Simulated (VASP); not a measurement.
# W3N4 (P4mm) in VASP: a series of runs

W3N4 is run at these levels: PBEsol; tasks: single point.

Everything below comes from runs of VASP 6.6.1. Logs are shortened: lines on timing, memory, paths and dates and some standing lists are left out, and cuts for length are marked.

## Step 1: The cell of the first run

It takes space group P4mm (No. 99, tetragonal). Conventional cell: a = 4.180 Å, b = 4.180 Å, c = 4.180 Å, α = 90.00°, β = 90.00°, γ = 90.00°. Within 2.7 Å of W (site symmetry 4mm) lie 6 N at 2.07 to 2.11 Å. Within 2.8 Å of W (site symmetry 2mm) lie 6 N at 2.09 Å. Within 2.7 Å of N (site symmetry 4mm) lie 6 W at 2.07 to 2.11 Å. N (site symmetry 2mm) has 4 W at 2.09 Å within 2.8 Å. N (site symmetry 4mm) has 4 W at 2.09 Å within 2.8 Å.

## Step 2: Single point, PBEsol (atom 4 (N) moved -0.020 Å along Cartesian [0 0 1])

Contents of INCAR:

```
  ALGO = Normal
  EDIFF = 1E-6
  ENCUT = 600
  GGA = PS
  GGA_COMPAT = F
  ISIF = 2
  ISMEAR = 0
  LASPH = T
  LCHARG = F
  LREAL = F
  LWAVE = F
  NBANDS = 40
  NELM = 120
  PREC = Accurate
  SIGMA = 0.15
```

Contents of KPOINTS:

```
k-points
0
Gamma
  10 10 10
```

Contents of POSCAR:

```
W3N4
1.0
    4.1798687708      0.0000000000      0.0000000000
    0.0000000000      4.1798687708      0.0000000000
    0.0000000000      0.0000000000      4.1798687708
W N
3 4
Direct
    0.5000000000      0.5000000000      0.0000000000
    0.0000000000      0.5000000000      0.5000000000
    0.5000000000      0.0000000000      0.5000000000
    0.5000000000      0.5000000000      0.4952151608
    0.5000000000      0.0000000000      0.0000000000
    0.0000000000      0.5000000000      0.0000000000
    0.0000000000      0.0000000000      0.5000000000
```

Potentials or basis: VASP PAW PBE potentials, release 64 (W_sv, N).

Command:

```sh
cat potpaw_PBE.64/W_sv/POTCAR potpaw_PBE.64/N/POTCAR > POTCAR
mpirun -np 1 vasp_std > vasp.out
```

OUTCAR:

```text
EDIFF = 1E-6
   ENCUT = 600
   GGA = PS
   ISIF = 2
   ISMEAR = 0
   LASPH = T
   LREAL = F
   NELM = 120
   PREC = Accurate

 ion  position               nearest neighbor table
   1  0.500  0.500  0.000-   4 2.07   5 2.09   6 2.09   5 2.09   6 2.09   4 2.11   3 2.96   3 2.96
                             3 2.96   2 2.96   3 2.96   2 2.96   2 2.96   2 2.96
   2  0.000  0.500  0.500-   6 2.09   7 2.09   6 2.09   7 2.09   4 2.09   4 2.09   3 2.96   3 2.96
                             1 2.96   1 2.96   3 2.96   1 2.96   1 2.96   3 2.96
   3  0.500  0.000  0.500-   5 2.09   7 2.09   5 2.09   7 2.09   4 2.09   4 2.09   2 2.96   1 2.96
                             2 2.96   1 2.96   1 2.96   2 2.96   1 2.96   2 2.96
   4  0.500  0.500  0.495-   1 2.07   2 2.09   3 2.09   3 2.09   2 2.09   1 2.11
   5  0.500  0.000  0.000-   1 2.09   3 2.09   3 2.09   1 2.09
   6  0.000  0.500  0.000-   1 2.09   2 2.09   2 2.09   1 2.09
   7  0.000  0.000  0.500-   2 2.09   3 2.09   2 2.09   3 2.09

  LATTYP: Found a simple cubic cell.
 ALAT       =     4.1798687708

  Lattice vectors:

 A1 = (   4.1798687708,   0.0000000000,   0.0000000000)
 A2 = (   0.0000000000,   4.1798687708,   0.0000000000)
 A3 = (   0.0000000000,   0.0000000000,   4.1798687708)

Analysis of symmetry for initial positions (statically):
=====================================================================
 Subroutine PRICEL returns:
 Original cell was already a primitive cell.

 Routine SETGRP: Setting up the symmetry group for a
 simple cubic supercell.

 Subroutine GETGRP returns: Found  8 space group operations
 (whereof  8 operations were pure point group operations)
 out of a pool of 48 trial point group operations.

The static configuration has the point symmetry C_4v.

Analysis of symmetry for dynamics (positions and initial velocities):
=====================================================================
 Subroutine PRICEL returns:
 Original cell was already a primitive cell.

 Routine SETGRP: Setting up the symmetry group for a
 simple cubic supercell.

 Subroutine GETGRP returns: Found  8 space group operations
 (whereof  8 operations were pure point group operations)
 out of a pool of 48 trial point group operations.

The dynamic configuration has the point symmetry C_4v.

 Subroutine INISYM returns: Found  8 space group operations
 (whereof  8 operations are pure point group operations),
 and found     1 'primitive' translations

----------------------------------------------------------------------------------------

                                     Primitive cell

  volume of cell :      73.0278

  direct lattice vectors                    reciprocal lattice vectors
     4.179868771  0.000000000  0.000000000     0.239241961  0.000000000  0.000000000
     0.000000000  4.179868771  0.000000000     0.000000000  0.239241961  0.000000000
     0.000000000  0.000000000  4.179868771     0.000000000  0.000000000  0.239241961

  length of vectors
     4.179868771  4.179868771  4.179868771     0.239241961  0.239241961  0.239241961

  position of ions in fractional coordinates (direct lattice)
     0.500000000  0.500000000  0.000000000
     0.000000000  0.500000000  0.500000000
     0.500000000  0.000000000  0.500000000
     0.500000000  0.500000000  0.495215161
     0.500000000  0.000000000  0.000000000
     0.000000000  0.500000000  0.000000000
     0.000000000  0.000000000  0.500000000

  ion indices of the primitive-cell ions
   primitive index   ion index
                 1           1
                 2           2
                 3           3
                 4           4
                 5           5
                 6           6
                 7           7

----------------------------------------------------------------------------------------

 KPOINTS: k-points

Automatic generation of k-mesh.
 Grid dimensions read from file:
 generate k-points for:   10   10   10

 Generating k-lattice:

  Cartesian coordinates                     Fractional coordinates (reciprocal lattice)
     0.023924196  0.000000000  0.000000000     0.100000000  0.000000000  0.000000000
     0.000000000  0.023924196  0.000000000     0.000000000  0.100000000  0.000000000
     0.000000000  0.000000000  0.023924196     0.000000000  0.000000000  0.100000000

  Length of vectors
     0.023924196  0.023924196  0.023924196

  Shift w.r.t. Gamma in fractional coordinates (k-lattice)
     0.000000000  0.000000000  0.000000000

 Subroutine IBZKPT returns following result:
 ===========================================

 Found    126 irreducible k-points:

 Following reciprocal coordinates:
            Coordinates               Weight
  0.000000  0.000000  0.000000      1.000000
  0.100000  0.000000  0.000000      4.000000
  0.000000  0.000000  0.100000      2.000000
  0.200000  0.000000  0.000000      4.000000
  0.000000  0.000000  0.200000      2.000000
  0.300000  0.000000  0.000000      4.000000
[... 16 lines left out ...]
  0.500000  0.100000  0.000000      4.000000
  0.000000  0.500000  0.100000      4.000000
 [... further k-points ...]
   k-points           NKPTS =    126   k-points in BZ     NKDIM =    126   number of bands    NBANDS=     40
   number of dos      NEDOS =    301   number of ions     NIONS =      7
   total plane-waves  NPLWV =  46656
   dimension x,y,z NGX =    36 NGY =   36 NGZ =   36
   dimension x,y,z NGXF=    72 NGYF=   72 NGZF=   72
   ions per type =               3   4
   NGX,Y,Z   is equivalent  to a cutoff of  14.32, 14.32, 14.32 a.u.
   NGXF,Y,Z  is equivalent  to a cutoff of  28.64, 28.64, 28.64 a.u.
 SYSTEM =  unknown system
   PREC   = accura    normal or accurate (medium, high low for compatibility)
   ISTART =      0    job   : 0-new  1-cont  2-samecut
   ICHARG =      2    charge: 1-file 2-atom 10-const
   ISPIN  =      1    spin polarized calculation?
   LNONCOLLINEAR =      F non collinear calculations
   LSORBIT =      F    spin-orbit coupling
   LASPH  =      T    aspherical Exc in radial PAW
   ENCUT  =  600.0 eV  44.10 Ry    6.64 a.u.   8.35  8.35  8.35*2*pi/ulx,y,z
   NELM   =    120;   NELMIN=  2; NELMDL= -5     # of ELM steps
   EDIFF  = 0.1E-05   stopping-criterion for ELM
   LREAL  =      F    real-space projection
   EDIFFG = 0.1E-04   stopping-criterion for IOM
   NSW    =      0    number of steps for IOM
   IBRION =     -1    ionic relax: 0-MD 1-quasi-New 2-CG
   NFREE  =      0    steps in history (QN), initial steepest desc. (CG)
   ISIF   =      2    stress and relaxation
   ISYM   =      2    0-nonsym 1-usesym 2-fastsym
   POTIM  = 0.5000    time-step for ionic-motion
   TEBEG  =    0.0;   TEEND  =   0.0 temperature during run
   PSTRESS=    0.0 pullay stress
   NELECT =      62.0000    total number of electrons
   NUPDOWN=      -1.0000    fix difference up-down
   EMIN   =  10.00;   EMAX   =-10.00  energy-range for DOS
   EFERMI =   0.00;   METHOD = LEGACY
   ISMEAR =     0;   SIGMA  =   0.15  broadening in eV -4-tet -1-fermi 0-gaus
   EFERMI_NEDOS =   21; number of points for ismear=-14 and -15
   IALGO  =     38    algorithm
   IMIX   =      4    mixing-type and parameters
     AMIX     =   0.40;   BMIX     =  1.00
     AMIX_MAG =   1.60;   BMIX_MAG =  1.00
  volume/ion in A,a.u.               =      10.43        70.40
  Fermi-wavevector in a.u.,A,eV,Ry     =   1.550158  2.929375 32.694679  2.402991
  Thomas-Fermi vector in A             =   2.654862
   LORBIT       =      0    0 simple, 1 ext, 2 COOP (PROOUT), +10 PAW based schemes
   GGA     = PS    functional components
   LHFCALC =     F    Hartree Fock is set to
   AEXX    =    0.0000 exact exchange contribution
   IVDW    =     0    specifies the selected vdW correction
   LEPSILON=     F    determine dielectric tensor
   LRPA    =     F    only Hartree local field effects (RPA)
 non-spin polarized calculation
 Gauss-broadening in eV      SIGMA  =   0.15
  energy-cutoff  :      600.00
  volume of cell :       73.03
 maximum number of plane-waves:      2469
 NGX is ok and might be reduce to    36
   NGX = 17   NGY = 17   NGZ = 17

 number of electron      62.0000012 magnetization

 Free energy of the ion-electron system (eV)
  ---------------------------------------------------
  ext. energy  EPLUGINS =         0.00000000
  ---------------------------------------------------
  free energy    TOTEN  =       -77.33551646 eV

  energy without entropy =      -77.30492989  energy(sigma->0) =      -77.32022317

 E-fermi :  10.7992     XC(G=0): -13.3333

 val. band max:       10.7985890646   @ k =   0.1000   0.1000   0.5000
 cond. band min:      10.8006018648   @ k =   0.0000   0.5000   0.1000
 fundamental gap:      0.0020128003
 Fermi energy:        10.7992426302

 k-point     1 :       0.0000    0.0000    0.0000
  band No.  band energies     occupation
      1     -64.9103      2.00000
      2     -64.8375      2.00000
      3     -64.8369      2.00000
      4     -29.5635      2.00000
      5     -29.5627      2.00000
      6     -29.5627      2.00000
[... 32 lines left out ...]
     39      13.5654      0.00000
     40      13.5654      0.00000

 k-point     2 :       0.1000    0.0000    0.0000
  band No.  band energies     occupation
      1     -64.9087      2.00000
      2     -64.8387      2.00000
      3     -64.8373      2.00000
      4     -29.5564      2.00000
      5     -29.5554      2.00000
      6     -29.5515      2.00000
[... 32 lines left out ...]
     39      13.4956      0.00000
     40      13.5662      0.00000

 k-point     3 :       0.0000    0.0000    0.1000
  band No.  band energies     occupation
      1     -64.9087      2.00000
      2     -64.8391      2.00000
      3     -64.8368      2.00000
      4     -29.5554      2.00000
      5     -29.5554      2.00000
      6     -29.5526      2.00000
[... 32 lines left out ...]
     39      13.4958      0.00000
     40      13.5662      0.00000

 k-point     4 :       0.2000    0.0000    0.0000
  band No.  band energies     occupation
      1     -64.9042      2.00000
      2     -64.8431      2.00000
      3     -64.8373      2.00000
      4     -29.5363      2.00000
      5     -29.5352      2.00000
      6     -29.5197      2.00000
[... 32 lines left out ...]
     39      13.2568      0.00000
     40      13.5683      0.00000
[... 772 lines left out ...]
     39      13.6031      0.00000
     40      14.0788      0.00000

 k-point    23 :       0.5000    0.1000    0.0000
  band No.  band energies     occupation
      1     -64.8848      2.00000
      2     -64.8611      2.00000
      3     -64.8384      2.00000
      4     -29.5222      2.00000
      5     -29.4658      2.00000
      6     -29.3367      2.00000
[... 32 lines left out ...]
     39      13.6356      0.00000
     40      14.2651      0.00000

 k-point    24 :       0.0000    0.5000    0.1000
  band No.  band energies     occupation
      1     -64.8848      2.00000
      2     -64.8611      2.00000
      3     -64.8384      2.00000
      4     -29.5231      2.00000
      5     -29.4648      2.00000
      6     -29.3368      2.00000
[... 32 lines left out ...]
     39      13.6354      0.00000
     40      14.2651      0.00000

 [... further k-points ...]

------------------------ aborting loop because EDIFF is reached ----------------------------------------

  FORCE on cell =-STRESS in cart. coord.  units (eV):
  Direction    XX          YY          ZZ          XY          YZ          ZX
  --------------------------------------------------------------------------------------
  -------------------------------------------------------------------------------------
  Total        0.5698527      0.5698527      0.6331405      0.0000000     -0.0000000      0.0000000
  in kB       12.5021655     12.5021655     13.8906556      0.0000000     -0.0000000      0.0000000
  external PRESSURE =      12.9649956 kB  Pullay stress =       0.0000000 kB

 VOLUME and BASIS-vectors are now :
 -----------------------------------------------------------------------------
  energy-cutoff  :      600.00
  volume of cell :       73.03
      direct lattice vectors                 reciprocal lattice vectors
     4.179868771  0.000000000  0.000000000     0.239241961  0.000000000  0.000000000
     0.000000000  4.179868771  0.000000000     0.000000000  0.239241961  0.000000000
     0.000000000  0.000000000  4.179868771     0.000000000  0.000000000  0.239241961

 POSITION                                       TOTAL-FORCE (eV/Angst)
 -----------------------------------------------------------------------------------
      2.08993      2.08993      0.00000         0.000000     -0.000000     -0.380875
      0.00000      2.08993      2.08993        -0.000000      0.000000      0.144995
      2.08993      0.00000      2.08993         0.000000      0.000000      0.144995
      2.08993      2.08993      2.06993         0.000000      0.000000      0.096184
      2.08993      0.00000      0.00000         0.000000      0.000000      0.001059
      0.00000      2.08993      0.00000         0.000000      0.000000      0.001059
      0.00000      0.00000      2.08993         0.000000      0.000000     -0.007417
 -----------------------------------------------------------------------------------
    total drift:                                0.000000      0.000000      0.000166

  FREE ENERGIE OF THE ION-ELECTRON SYSTEM (eV)
  ---------------------------------------------------
  free  energy   TOTEN  =       -77.3355164618 eV

  energy  without entropy=      -77.3049298852  energy(sigma->0) =      -77.32022317
```

It took 9 min on 1 thread of Oxide Virtual Turin-like, shared host; peak memory 0.41 GiB.

Results:

* Free energy: -77.3355 eV
* Pressure: 1.3 GPa
* Largest force: 0.381 eV/Å
* Band gap on the k mesh: zero (bands 31 and 32 overlap by 2.54 eV)

Forces on the atoms (eV/Å):
```
W    0.000  0.000 -0.381
W    0.000  0.000  0.145
W    0.000  0.000  0.145
N    0.000  0.000  0.096
N    0.000  0.000  0.001
N    0.000  0.000  0.001
N    0.000  0.000 -0.007
```

Caveat: the cell differs from its parent crystal (atom 4 (N) moved -0.020 Å along Cartesian [0 0 1]); the PAW data sets were made with another functional, which shifts forces and pressure a little; spin-orbit coupling is left out, which moves the levels of the heavy elements.

## Step 3: Single point, PBEsol (atom 4 (N) moved +0.090 Å along Cartesian [0 0 1])

Contents of INCAR:

```
SYSTEM = W3N4
PREC = Accurate
ENCUT = 600
EDIFF = 1E-6
ISMEAR = 0
SIGMA = 0.15
LREAL = .False.
LASPH = .True.
NELM = 120
ALGO = Normal
ISIF = 2
LWAVE = .False.
LCHARG = .True.
GGA = PS
LELF = .True.
LVHAR = .True.
NBANDS = 40
GGA_COMPAT = .False.
```

Contents of KPOINTS:

```
regular mesh
0
Gamma
  10 10 10
  0 0 0
```

Edit POSCAR of step 2 so:

```diff
@@ -11,3 +11,3 @@
     0.5000000000      0.0000000000      0.5000000000
-    0.5000000000      0.5000000000      0.4952151608
+    0.5000000000      0.5000000000      0.5215317765
     0.5000000000      0.0000000000      0.0000000000
```

Potentials or basis: VASP PAW PBE potentials, release 64 (W_sv, N).

Command:

```sh
cat potpaw_PBE.64/W_sv/POTCAR potpaw_PBE.64/N/POTCAR > POTCAR
mpirun -np 1 vasp_std > vasp.out
```

Wall time 11 min (1 thread of Oxide Virtual Turin-like, shared host); peak memory 0.42 GiB.

Results (log left out):

```yaml
Free_energy: -77.3147 eV
Pressure: 1.8 GPa
Largest_force: 1.698 eV/Å
Band_gap_on_the_k_mesh: zero (bands 31 and 32 overlap by 2.55 eV)
```

Forces on the atoms (eV/Å):
```
W    0.000  0.000  1.698
W    0.000  0.000 -0.604
W    0.000  0.000 -0.604
N    0.000  0.000 -0.539
N    0.000  0.000  0.009
N    0.000  0.000  0.009
N    0.000  0.000  0.032
```

Stress tensor (GPa, compression positive):
```
0.79 0.00 0.00
0.00 0.79 0.00
0.00 0.00 3.81
```

Levels at points of the mesh, in eV from the Fermi level:
```
           k point  band 27  band 28  band 29  band 30  band 31  band 32  band 33  band 34  band 35  band 36
(0.00, 0.00, 0.00)    -3.38    -3.38    -2.06    -2.05    -2.05    -0.81    -0.80    -0.80    -0.28    -0.18
(0.50, 0.00, 0.00)    -3.57    -3.54    -3.32    -1.65    -0.47     0.05     0.25     0.26     0.47     2.09
(0.00, 0.00, 0.50)    -3.57    -3.57    -3.33    -1.66    -0.05    -0.05     0.01     0.42     0.42     2.10
(0.50, 0.50, 0.00)    -5.54    -1.42    -0.50     0.03     0.37     0.54     0.54     1.35     1.35     2.28
(0.00, 0.50, 0.50)    -5.52    -1.42    -0.52     0.21     0.37     0.58     0.85     1.30     1.33     2.28
(0.50, 0.50, 0.50)    -2.78    -2.78     1.17     1.17     1.19     1.69     1.74     1.74     2.69     2.70
```

Caveat: the cell differs from its parent crystal (atom 4 (N) moved +0.090 Å along Cartesian [0 0 1]); the PAW data sets were made with another functional, which shifts forces and pressure a little; spin-orbit coupling is left out, which moves the levels of the heavy elements.

## Step 4: Single point, PBEsol (atom 4 (N) moved +0.070 Å along Cartesian [0 0 1])

Contents of INCAR:

```
  ALGO = Normal
  EDIFF = 1E-6
  ENCUT = 600
  GGA = PS
  GGA_COMPAT = F
  ISIF = 2
  ISMEAR = 0
  LASPH = T
  LCHARG = F
  LREAL = F
  LWAVE = F
  NBANDS = 40
  NELM = 120
  PREC = Accurate
  SIGMA = 0.15
```

Contents of KPOINTS:

```
k-points
0
Gamma
  10 10 10
```

Edit POSCAR of step 3 so:

```diff
@@ -11,3 +11,3 @@
     0.5000000000      0.0000000000      0.5000000000
-    0.5000000000      0.5000000000      0.5215317765
+    0.5000000000      0.5000000000      0.5167469372
     0.5000000000      0.0000000000      0.0000000000
```

Command:

```sh
cat potpaw_PBE.64/W_sv/POTCAR potpaw_PBE.64/N/POTCAR > POTCAR
mpirun -np 1 vasp_std > vasp.out
```

It took 11 min on 1 thread of Oxide Virtual Turin-like, shared host; peak memory 0.42 GiB.

It converged, with:

* Free energy: -77.3239 eV
* Pressure: 1.6 GPa
* Largest force: 1.318 eV/Å
* Band gap on the k mesh: zero (bands 31 and 32 overlap by 2.55 eV)

Forces on the atoms (eV/Å):
```
W    0.000  0.000  1.318
W    0.000  0.000 -0.484
W    0.000  0.000 -0.484
N    0.000  0.000 -0.385
N    0.000  0.000  0.005
N    0.000  0.000  0.005
N    0.000  0.000  0.025
```

Stress tensor (GPa, compression positive):
```
0.97 0.00 0.00
0.00 0.97 0.00
0.00 0.00 2.77
```

Levels at points of the mesh, in eV from the Fermi level:
```
           k point  band 29  band 30  band 31  band 32  band 33  band 34
(0.00, 0.00, 0.00)    -2.06    -2.05    -2.05    -0.82    -0.81    -0.81
(0.50, 0.00, 0.00)    -3.33    -1.66    -0.37     0.04     0.25     0.25
(0.00, 0.00, 0.50)    -3.34    -1.66    -0.04    -0.04     0.00     0.36
(0.50, 0.50, 0.00)    -0.51     0.15     0.37     0.55     0.55     1.33
(0.00, 0.50, 0.50)    -0.52     0.25     0.36     0.57     0.76     1.30
(0.50, 0.50, 0.50)     1.17     1.17     1.18     1.70     1.73     1.73
```

Caveat: the cell differs from its parent crystal (atom 4 (N) moved +0.070 Å along Cartesian [0 0 1]); the PAW data sets were made with another functional, which shifts forces and pressure a little; spin-orbit coupling is left out, which moves the levels of the heavy elements.

(Continued in part 2 of 2.)
